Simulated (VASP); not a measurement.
**AlOs in VASP: convergence with k mesh**

Input of the first run (k mesh 2 × 2 × 2); the others differ in this setting and in those tied to it:

The input INCAR:

```
  PREC = Accurate
  ENCUT = 520
  EDIFF = 1E-6
  ISMEAR = 1
  SIGMA = 0.1
  LREAL = F
  LASPH = T
  NELM = 60
  ALGO = Normal
  ISIF = 2
  LWAVE = F
  LCHARG = F
  METAGGA = R2SCAN
  LMIXTAU = T
```

KPOINTS

```
Automatic mesh
0
Gamma
  2 2 2
```

The input POSCAR:

```
AlOs
1.0
    2.9979119800      0.0000000000      0.0000000000
    0.0000000000      2.9979119800      0.0000000000
    0.0000000000      0.0000000000      2.9979119800
Os Al
1 1
Direct
    0.5000000000      0.5000000000      0.5000000000
    0.0000000000      0.0000000000      0.0000000000
```

Potentials or basis: VASP PAW PBE potentials, release 64 (Os, Al).

Run with:

```bash
$ cat potpaw_PBE.64/Os/POTCAR potpaw_PBE.64/Al/POTCAR > POTCAR
$ mpirun -np 1 vasp_std > vasp.out
```

The cell comes from a database or a generator and needn't be the stable form of this composition.

Hardware: 1 thread of Intel(R) Xeon(R) 6975P-C (Granite Rapids), with other jobs on the host.

Task: The values tried are 2 × 2 × 2, 3 × 3 × 3, 4 × 4 × 4, 5 × 5 × 5, 6 × 6 × 6, 8 × 8 × 8, 10 × 10 × 10, 12 × 12 × 12, 14 × 14 × 14, loosest first. From which on does the pressure stay within 0.1 GPa of the tightest run that finished?

Result: From 10 × 10 × 10 on.

| k mesh | energy less the tightest run, at zero smearing (meV/atom) | pressure (GPa) | SCF cycles | CPU time (s) | peak memory (GiB) |
| --- | --- | --- | --- | --- | --- |
| 2 × 2 × 2 | 379.69 | 11.21 | 16 | 6.6 | 0.13 |
| 3 × 3 × 3 | 96.73 | 2.42 | 17 | 7 | 0.13 |
| 4 × 4 × 4 | -123.66 | -2.13 | 15 | 8 | 0.13 |
| 5 × 5 × 5 | 73.64 | 1.61 | 16 | 7.6 | 0.14 |
| 6 × 6 × 6 | -11.55 | -0.33 | 16 | 11 | 0.13 |
| 8 × 8 × 8 | 25.74 | 0.44 | 17 | 14 | 0.14 |
| 10 × 10 × 10 | -2.27 | 0.02 | 15 | 18 | 0.14 |
| 12 × 12 × 12 | -7.01 | -0.11 | 15 | 24 | 0.15 |
| 14 × 14 × 14 | 0.00 | -0.07 | 15 | 33 | 0.17 |

Not settled before the last step: the energy (to 1 meV/atom). Meshes of other sizes hit other points, so gaps and Fermi surfaces needn't settle smoothly. The tightest run that finished is the yardstick and may itself not be fully converged.

Caveat, for the tightest run too: the PAW data sets were made with another functional, which shifts forces and pressure a little. The run has no spin-orbit coupling, so splittings on Os are missing.
